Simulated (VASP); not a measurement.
# LiAuF6 (P1) in VASP: a series of runs, part 2 of 2

VASP 6.6.1. Earlier steps stand in the parts before.

### Step 4. Single point, PBEsol

INCAR

```
PREC = Accurate
ENCUT = 520
EDIFF = 1E-7
ISMEAR = -1
SIGMA = 0.0689
LREAL = F
LASPH = T
NELM = 100
ALGO = Fast
ISIF = 2
LWAVE = F
LCHARG = T
GGA = PS
LELF = T
LVHAR = T
NBANDS = 70
```

KPOINTS

```
Automatic mesh
0
Gamma
  2 2 2
  0.5 0.5 0.5
```

POSCAR

```
LiAuF6
1.0
   -2.4853418115     -4.3047382916      0.0000000000
    2.4853418115     -1.4349127639     -4.5495712297
    4.9706836229     -2.8698255277      4.5495712297
Li Au F
2 2 12
Direct
    0.4631199258      0.5199315764      0.0134521998
    0.0504317839      0.0009125919      0.4842489084
    0.5075065368      0.5042338974      0.5118908827
   -0.0081735964     -0.0054905447     -0.0149738559
    0.1573876486      0.6773932173      0.9208152771
    0.6982257993      0.2047667230      0.4401097798
    0.6461231156      0.4800091612      0.7587976307
    0.1480627255      1.0073377860      0.2242578384
    0.6863580012      0.8353967457      0.0778266746
    0.2064176768      0.3257870103      0.5692237968
    0.8212316571      0.2960438437      0.0692420314
    0.2969257742      0.8227806843      0.5840542318
    0.3986142393      0.5095145239      0.2699000756
    0.8367996932     -0.0026712643      0.7538400257
    0.2903227494      0.1656653491      0.9055704588
    0.8154961083      0.6833899331      0.4591644075
```

Potentials or basis: VASP PAW PBE potentials, release 64 (Li_sv, Au, F).

Started as:

```console
> cat potpaw_PBE.64/Li_sv/POTCAR potpaw_PBE.64/Au/POTCAR potpaw_PBE.64/F/POTCAR > POTCAR
> mpirun -np 1 vasp_std > vasp.out
```

OUTCAR:

```text
PREC = Accurate
   ENCUT = 520
   EDIFF = 1E-7
   ISMEAR = -1
   LREAL = F
   LASPH = T
   NELM = 100
   ISIF = 2
   GGA = PS

 ion  position               nearest neighbor table
   1  0.463  0.520  0.013-   5 1.90  13 1.91   9 2.04   7 2.07  15 2.16  11 2.21
   2  0.050  0.001  0.484-  12 1.76  10 1.95   8 1.97  16 2.06   6 2.11  14 2.24
   3  0.508  0.504  0.512-  10 1.85  13 1.86  16 1.87   6 1.89   7 1.95  12 2.03
   4  0.992  0.995  0.985-  14 1.86  15 1.87  11 1.88   9 1.90   5 1.91   8 1.91
   5  0.157  0.677  0.921-   1 1.90   4 1.91
   6  0.698  0.205  0.440-   3 1.89   2 2.11
   7  0.646  0.480  0.759-   3 1.95   1 2.07
   8  0.148  0.007  0.224-   4 1.91   2 1.97
   9  0.686  0.835  0.078-   4 1.90   1 2.04
  10  0.206  0.326  0.569-   3 1.85   2 1.95
  11  0.821  0.296  0.069-   4 1.88   1 2.21
  12  0.297  0.823  0.584-   2 1.76   3 2.03
  13  0.399  0.510  0.270-   3 1.86   1 1.91
  14  0.837  0.997  0.754-   4 1.86   2 2.24
  15  0.290  0.166  0.906-   4 1.87   1 2.16
  16  0.815  0.683  0.459-   3 1.87   2 2.06

  LATTYP: Found a simple monoclinic cell.
 ALAT       =     5.3790795620
 B/A-ratio  =     0.9240769849
 C/A-ratio  =     1.3615866751
 COS(beta)  =    -0.1072878640

  Lattice vectors:

 A1 = (   2.4853418115,  -1.4349127639,  -4.5495712297)
 A2 = (   2.4853418115,   4.3047382916,   0.0000000000)
 A3 = (   4.9706836229,  -2.8698255277,   4.5495712297)

Analysis of symmetry for initial positions (statically):
=====================================================================
 Subroutine PRICEL returns:
 Original cell was already a primitive cell.

 Routine SETGRP: Setting up the symmetry group for a
 simple monoclinic supercell.

 Subroutine GETGRP returns: Found  1 space group operations
 (whereof  1 operations were pure point group operations)
 out of a pool of  4 trial point group operations.

The static configuration has the point symmetry C_1 .

Analysis of symmetry for dynamics (positions and initial velocities):
=====================================================================
 Subroutine PRICEL returns:
 Original cell was already a primitive cell.

 Routine SETGRP: Setting up the symmetry group for a
 simple monoclinic supercell.

 Subroutine GETGRP returns: Found  1 space group operations
 (whereof  1 operations were pure point group operations)
 out of a pool of  4 trial point group operations.

The dynamic configuration has the point symmetry C_1 .

 Subroutine INISYM returns: Found  1 space group operations
 (whereof  1 operations are pure point group operations),
 and found     1 'primitive' translations

----------------------------------------------------------------------------------------

                                     Primitive cell

  volume of cell :     194.6988

  direct lattice vectors                    reciprocal lattice vectors
    -2.485341812 -4.304738292  0.000000000    -0.100589786 -0.174226619  0.000000000
     2.485341812 -1.434912764 -4.549571230     0.100589786 -0.058075540 -0.146533955
     4.970683623 -2.869825528  4.549571230     0.100589786 -0.058075540  0.073266978

  length of vectors
[... 64 lines left out ...]

 Following reciprocal coordinates:
            Coordinates               Weight
  0.250000  0.250000  0.250000      2.000000
  0.250000 -0.250000 -0.250000      2.000000
  0.250000 -0.250000  0.250000      2.000000
  0.250000  0.250000 -0.250000      2.000000
   k-points           NKPTS =      4   k-points in BZ     NKDIM =      4   number of bands    NBANDS=     70
   number of dos      NEDOS =    301   number of ions     NIONS =     16
   total plane-waves  NPLWV =  86400
   dimension x,y,z NGX =    40 NGY =   40 NGZ =   54
   dimension x,y,z NGXF=    80 NGYF=   80 NGZF=  108
   ions per type =               2   2  12
   NGX,Y,Z   is equivalent  to a cutoff of  13.38, 12.36, 12.26 a.u.
   NGXF,Y,Z  is equivalent  to a cutoff of  26.76, 24.72, 24.51 a.u.
 SYSTEM =  unknown system
   PREC   = accura    normal or accurate (medium, high low for compatibility)
   ISTART =      0    job   : 0-new  1-cont  2-samecut
   ICHARG =      2    charge: 1-file 2-atom 10-const
   ISPIN  =      1    spin polarized calculation?
   LNONCOLLINEAR =      F non collinear calculations
   LSORBIT =      F    spin-orbit coupling
   LASPH  =      T    aspherical Exc in radial PAW
   ENCUT  =  520.0 eV  38.22 Ry    6.18 a.u.   9.24 10.00 13.62*2*pi/ulx,y,z
   NELM   =    100;   NELMIN=  2; NELMDL= -5     # of ELM steps
   EDIFF  = 0.1E-06   stopping-criterion for ELM
   LREAL  =      F    real-space projection
   EDIFFG = 0.1E-05   stopping-criterion for IOM
   NSW    =      0    number of steps for IOM
   IBRION =     -1    ionic relax: 0-MD 1-quasi-New 2-CG
   NFREE  =      0    steps in history (QN), initial steepest desc. (CG)
   ISIF   =      2    stress and relaxation
   ISYM   =      2    0-nonsym 1-usesym 2-fastsym
   POTIM  = 0.5000    time-step for ionic-motion
   TEBEG  =    0.0;   TEEND  =   0.0 temperature during run
   PSTRESS=    0.0 pullay stress
   NELECT =     112.0000    total number of electrons
   NUPDOWN=      -1.0000    fix difference up-down
   EMIN   =  10.00;   EMAX   =-10.00  energy-range for DOS
   EFERMI =   0.00;   METHOD = LEGACY
   ISMEAR =    -1;   SIGMA  =   0.07  broadening in eV -4-tet -1-fermi 0-gaus
   EFERMI_NEDOS =   21; number of points for ismear=-14 and -15
   IALGO  =     68    algorithm
   IMIX   =      4    mixing-type and parameters
     AMIX     =   0.40;   BMIX     =  1.00
     AMIX_MAG =   1.60;   BMIX_MAG =  1.00
  volume/ion in A,a.u.               =      12.17        82.12
  Fermi-wavevector in a.u.,A,eV,Ry     =   1.361527  2.572914 25.221894  1.853757
  Thomas-Fermi vector in A             =   2.488096
   LORBIT       =      0    0 simple, 1 ext, 2 COOP (PROOUT), +10 PAW based schemes
   GGA     = PS    functional components
   LHFCALC =     F    Hartree Fock is set to
   AEXX    =    0.0000 exact exchange contribution
   IVDW    =     0    specifies the selected vdW correction
   LEPSILON=     F    determine dielectric tensor
   LRPA    =     F    only Hartree local field effects (RPA)
 non-spin polarized calculation
 RMM-DIIS sequential band-by-band and
  energy-cutoff  :      520.00
  volume of cell :      194.70
 maximum number of plane-waves:      5243
 NGX is ok and might be reduce to    36
   NGX = 19   NGY = 19   NGZ = 27

 number of electron     112.0000024 magnetization

 Free energy of the ion-electron system (eV)
  ---------------------------------------------------
  ext. energy  EPLUGINS =         0.00000000
  ---------------------------------------------------
  free energy    TOTEN  =       -58.11102571 eV

  energy without entropy =      -58.11101651  energy(sigma->0) =      -58.11102111

 E-fermi :  -0.5065     XC(G=0):  -9.5992

 val. band max:       -1.3845422487   @ k =   0.2500  -0.2500  -0.2500
 cond. band min:       0.3569283198   @ k =   0.2500  -0.2500  -0.2500
 fundamental gap:      1.7414705685
 Fermi energy:        -0.5065473804

 k-point     1 :       0.2500    0.2500    0.2500
  band No.  band energies     occupation
      1     -42.4647      2.00000
      2     -42.3066      2.00000
      3     -23.1682      2.00000
      4     -22.9245      2.00000
      5     -22.8876      2.00000
      6     -22.6831      2.00000
[... 273 lines left out ...]
     67      11.7849      0.00000
     68      12.0554      0.00000
 [bands above 68 left out]

------------------------ aborting loop because EDIFF is reached ----------------------------------------

  FORCE on cell =-STRESS in cart. coord.  units (eV):
  Direction    XX          YY          ZZ          XY          YZ          ZX
  --------------------------------------------------------------------------------------
  -------------------------------------------------------------------------------------
  Total        2.7573111      8.2738438      5.9542670      0.2844468      1.4838064      2.6838239
  in kB       22.6899222     68.0854889     48.9976838      2.3407135     12.2102479     22.0851961
  external PRESSURE =      46.5910316 kB  Pullay stress =       0.0000000 kB

 VOLUME and BASIS-vectors are now :
 -----------------------------------------------------------------------------
  energy-cutoff  :      520.00
  volume of cell :      194.70
      direct lattice vectors                 reciprocal lattice vectors
    -2.485341812 -4.304738292  0.000000000    -0.100589786 -0.174226619  0.000000000
     2.485341812 -1.434912764 -4.549571230     0.100589786 -0.058075540 -0.146533955
     4.970683623 -2.869825528  4.549571230     0.100589786 -0.058075540  0.073266978

 POSITION                                       TOTAL-FORCE (eV/Angst)
 -----------------------------------------------------------------------------------
      0.20806     -2.77827     -2.30426        -0.420183     -0.140658     -0.033245
      2.28398     -1.60812      2.19897         0.308476      0.522870     -0.318257
      2.53631     -4.37725      0.03484         2.167081     -2.188715      0.121401
      4.90292     -8.52344     -0.04314         1.084650     -0.288813      1.463697
      5.86947     -4.29209      1.10747        -0.360732      0.031674      0.093069
      0.96123     -4.56254      1.07071        -0.278903      0.139437      0.224953
[... 8 lines left out ...]
      4.19149     -4.08631      3.36625        -0.388408     -0.874679     -0.657508
      1.95403     -5.80882     -1.02013        -0.492707     -0.662434     -0.751402
 -----------------------------------------------------------------------------------
    total drift:                                0.000489     -0.000213      0.004386

  FREE ENERGIE OF THE ION-ELECTRON SYSTEM (eV)
  ---------------------------------------------------
  free  energy   TOTEN  =       -58.1110257115 eV

  energy  without entropy=      -58.1110165052  energy(sigma->0) =      -58.11102111
```

Wall time 2.5 min (1 thread of Intel Xeon Platinum 8259CL at 2.50GHz (Skylake/Cascade Lake), shared host); peak memory 0.3 GiB.

What came out:

```yaml
Free_energy: -58.1110 eV
Largest_force: 3.082 eV/Å
Band_gap_on_the_k_mesh: 1.74 eV, direct
```

Forces on the atoms (eV/Å):
```
Li  -0.420 -0.141 -0.033
Li   0.308  0.523 -0.318
Au   2.167 -2.189  0.121
Au   1.085 -0.289  1.464
F   -0.361  0.032  0.093
F   -0.279  0.139  0.225
F   -0.019  0.604 -0.643
F    0.019 -0.322  0.375
F   -0.018  0.420  0.361
F    0.513  1.417  0.938
F    0.670  0.023 -0.861
F   -1.763 -0.811  1.310
F   -0.455  1.295 -0.998
F   -0.566  0.835 -0.624
F   -0.388 -0.875 -0.658
F   -0.493 -0.662 -0.751
```

Caveat: the k mesh is coarse (spacing up to 0.63 Å⁻¹), so the values aren't converged; the cutoff is under 1.25 times the usual one of these potentials, so pressure, stress and relaxed cells hold a basis-set (Pulay) error; the PAW data sets were made with another functional, which shifts forces and pressure a little; spin-orbit coupling is left out, which moves the levels of the heavy elements. A k mesh can miss the band edges.

### Step 5. Single point, PBEsol

Edit INCAR of step 4 so:

```diff
@@ -8,3 +8,3 @@
 NELM = 100
-ALGO = Fast
+ALGO = Normal
 ISIF = 2
```

KPOINTS is that of step 4.

POSCAR

```
LiAuF6
1.0
   -2.4853418115     -4.3047382916      0.0000000000
    2.4853418115     -1.4349127639     -4.5495712297
    4.9706836229     -2.8698255277      4.5495712297
Li Au F
2 2 12
Direct
    0.5168025935      0.4798997388      0.0119971844
   -0.0244096599     -0.0032444401      0.4901328226
    0.5117615335      0.5084482298      0.5164375541
   -0.0132547347     -0.0082565725     -0.0184137934
    0.0993278634      0.6564957580      0.8889862383
    0.6882147028      0.1946190943      0.4471736631
    0.6373128144      0.5077237671      0.7606297975
    0.1391609880      1.0152955407      0.2261077648
    0.7080898615      0.8034878443      0.0935860014
    0.1969444299      0.2982730335      0.5584907420
    0.8578467902      0.3287159145      0.0685461226
    0.3729074306      0.8090972616      0.6151743718
    0.3721729665      0.5132437752      0.2656219790
    0.8351765705     -0.0186766444      0.7350954864
    0.2838801581      0.2108019218      0.9195906927
    0.8272255826      0.6874645129      0.4407071937
```

Potentials or basis: VASP PAW PBE potentials, release 64 (Li_sv, Au, F).

Started as:

```console
> cat potpaw_PBE.64/Li_sv/POTCAR potpaw_PBE.64/Au/POTCAR potpaw_PBE.64/F/POTCAR > POTCAR
> mpirun -np 1 vasp_std > vasp.out
```

OUTCAR:

```text
PREC = Accurate
   ENCUT = 520
   EDIFF = 1E-7
   ISMEAR = -1
   LREAL = F
   LASPH = T
   NELM = 100
   ISIF = 2
   GGA = PS

 ion  position               nearest neighbor table
   1  0.517  0.480  0.012-  15 1.92  11 1.94   7 1.96  13 1.98   9 2.02
   2  0.976  0.997  0.490-  16 1.82   6 1.83  14 1.94  10 1.98   8 2.11
   3  0.512  0.508  0.516-  12 1.83   7 1.89   6 1.92  16 1.95  13 1.97  10 1.97
   4  0.987  0.992  0.982-   8 1.94   5 1.94   9 1.95  14 1.95  11 1.96  15 1.97
   5  0.099  0.656  0.889-   4 1.94
   6  0.688  0.195  0.447-   2 1.83   3 1.92
   7  0.637  0.508  0.761-   3 1.89   1 1.96
   8  0.139  0.015  0.226-   4 1.94   2 2.11
   9  0.708  0.803  0.094-   4 1.95   1 2.02
  10  0.197  0.298  0.558-   3 1.97   2 1.98
  11  0.858  0.329  0.069-   1 1.94   4 1.96
  12  0.373  0.809  0.615-   3 1.83
  13  0.372  0.513  0.266-   3 1.97   1 1.98
  14  0.835  0.981  0.735-   2 1.94   4 1.95
  15  0.284  0.211  0.920-   1 1.92   4 1.97
  16  0.827  0.687  0.441-   2 1.82   3 1.95

  LATTYP: Found a simple monoclinic cell.
 ALAT       =     5.3790795620
 B/A-ratio  =     0.9240769849
 C/A-ratio  =     1.3615866751
 COS(beta)  =    -0.1072878640

  Lattice vectors:

 A1 = (   2.4853418115,  -1.4349127639,  -4.5495712297)
 A2 = (   2.4853418115,   4.3047382916,   0.0000000000)
 A3 = (   4.9706836229,  -2.8698255277,   4.5495712297)

Analysis of symmetry for initial positions (statically):
=====================================================================
 Subroutine PRICEL returns:
 Original cell was already a primitive cell.

 Routine SETGRP: Setting up the symmetry group for a
 simple monoclinic supercell.

 Subroutine GETGRP returns: Found  1 space group operations
 (whereof  1 operations were pure point group operations)
[... 144 lines left out ...]
  volume/ion in A,a.u.               =      12.17        82.12
  Fermi-wavevector in a.u.,A,eV,Ry     =   1.361527  2.572914 25.221894  1.853757
  Thomas-Fermi vector in A             =   2.488096
   LORBIT       =      0    0 simple, 1 ext, 2 COOP (PROOUT), +10 PAW based schemes
   GGA     = PS    functional components
   LHFCALC =     F    Hartree Fock is set to
   AEXX    =    0.0000 exact exchange contribution
   IVDW    =     0    specifies the selected vdW correction
   LEPSILON=     F    determine dielectric tensor
   LRPA    =     F    only Hartree local field effects (RPA)
 non-spin polarized calculation
  energy-cutoff  :      520.00
  volume of cell :      194.70
 maximum number of plane-waves:      5243
 NGX is ok and might be reduce to    36
   NGX = 19   NGY = 19   NGZ = 27

 number of electron     112.0000017 magnetization

 Free energy of the ion-electron system (eV)
  ---------------------------------------------------
  ext. energy  EPLUGINS =         0.00000000
  ---------------------------------------------------
  free energy    TOTEN  =       -57.57074396 eV

  energy without entropy =      -57.57072599  energy(sigma->0) =      -57.57073498

 E-fermi :  -0.6455     XC(G=0):  -9.6373

 val. band max:       -1.4811408552   @ k =   0.2500  -0.2500  -0.2500
 cond. band min:       0.1889303557   @ k =   0.2500   0.2500  -0.2500
 fundamental gap:      1.6700712109
 Fermi energy:        -0.6455486364

 k-point     1 :       0.2500    0.2500    0.2500
  band No.  band energies     occupation
      1     -42.3576      2.00000
      2     -42.2423      2.00000
      3     -23.0651      2.00000
      4     -22.7100      2.00000
      5     -22.6262      2.00000
      6     -22.5833      2.00000
[... 273 lines left out ...]
     67      11.4165      0.00000
     68      12.4065      0.00000
 [bands above 68 left out]

------------------------ aborting loop because EDIFF is reached ----------------------------------------

  FORCE on cell =-STRESS in cart. coord.  units (eV):
  Direction    XX          YY          ZZ          XY          YZ          ZX
  --------------------------------------------------------------------------------------
  -------------------------------------------------------------------------------------
  Total        2.8360892     -2.5259459     -0.2154822      1.8268932     -2.3658462     -3.0683345
  in kB       23.3381879    -20.7860171     -1.7732038     15.0335104    -19.4685564    -25.2493352
  external PRESSURE =       0.2596557 kB  Pullay stress =       0.0000000 kB

 VOLUME and BASIS-vectors are now :
 -----------------------------------------------------------------------------
  energy-cutoff  :      520.00
  volume of cell :      194.70
      direct lattice vectors                 reciprocal lattice vectors
    -2.485341812 -4.304738292  0.000000000    -0.100589786 -0.174226619  0.000000000
     2.485341812 -1.434912764 -4.549571230     0.100589786 -0.058075540 -0.146533955
     4.970683623 -2.869825528  4.549571230     0.100589786 -0.058075540  0.073266978

 POSITION                                       TOTAL-FORCE (eV/Angst)
 -----------------------------------------------------------------------------------
     -0.03208     -2.94774     -2.12876         0.162838     -0.013517     -0.020173
      2.48890     -7.03651     -2.30492        -0.143915     -0.486152     -0.176024
      2.55881     -4.41466      0.03635        -2.588095      1.083309      1.129239
      4.89158     -8.48773     -0.04621         0.809413     -0.706014     -0.335078
      5.80362     -3.92083      1.05773         0.471728     -1.001593     -0.265860
      0.99600     -4.52516      1.14902        -0.141292      0.580161     -0.450018
[... 8 lines left out ...]
      4.38937     -4.16358      3.22469        -0.745977      0.811541      0.771108
      1.84326     -5.81219     -1.12264         0.059955      0.608120      0.694885
 -----------------------------------------------------------------------------------
    total drift:                                0.001561     -0.000331      0.004009

  FREE ENERGIE OF THE ION-ELECTRON SYSTEM (eV)
  ---------------------------------------------------
  free  energy   TOTEN  =       -57.5707439608 eV

  energy  without entropy=      -57.5707259898  energy(sigma->0) =      -57.57073498
```

It took 84 s on 1 thread of Intel Xeon Platinum 8259CL at 2.50GHz (Skylake/Cascade Lake), shared host; peak memory 0.28 GiB.

Results:

```yaml
Free_energy: -57.5707 eV
Largest_force: 3.024 eV/Å
Band_gap_on_the_k_mesh: 1.67 eV, indirect (least direct gap 1.71 eV)
```

Forces on the atoms (eV/Å):
```
Li   0.163 -0.014 -0.020
Li  -0.144 -0.486 -0.176
Au  -2.588  1.083  1.129
Au   0.809 -0.706 -0.335
F    0.472 -1.002 -0.266
F   -0.141  0.580 -0.450
F   -0.174 -0.255  0.469
F   -0.434  0.171  0.113
F   -0.156  0.265 -0.778
F    0.254 -1.129 -0.772
F   -0.307  0.594  0.674
F    1.663  0.804 -1.798
F    0.493 -0.639  0.427
F    0.777 -0.685  0.318
F   -0.746  0.812  0.771
F    0.060  0.608  0.695
```

Levels at points of the mesh, in eV from the valence-band top:
```csv
k point,band 54,band 55,band 56,band 57,band 58,band 59
"(0.25, 0.25, 0.25)",-0.27,-0.21,-0.05,1.69,1.77,2.03
```

Caveat: the k mesh is coarse (spacing up to 0.63 Å⁻¹), so the values aren't converged; the cutoff is under 1.25 times the usual one of these potentials, so pressure, stress and relaxed cells hold a basis-set (Pulay) error; the PAW data sets were made with another functional, which shifts forces and pressure a little; spin-orbit coupling is left out, which moves the levels of the heavy elements.
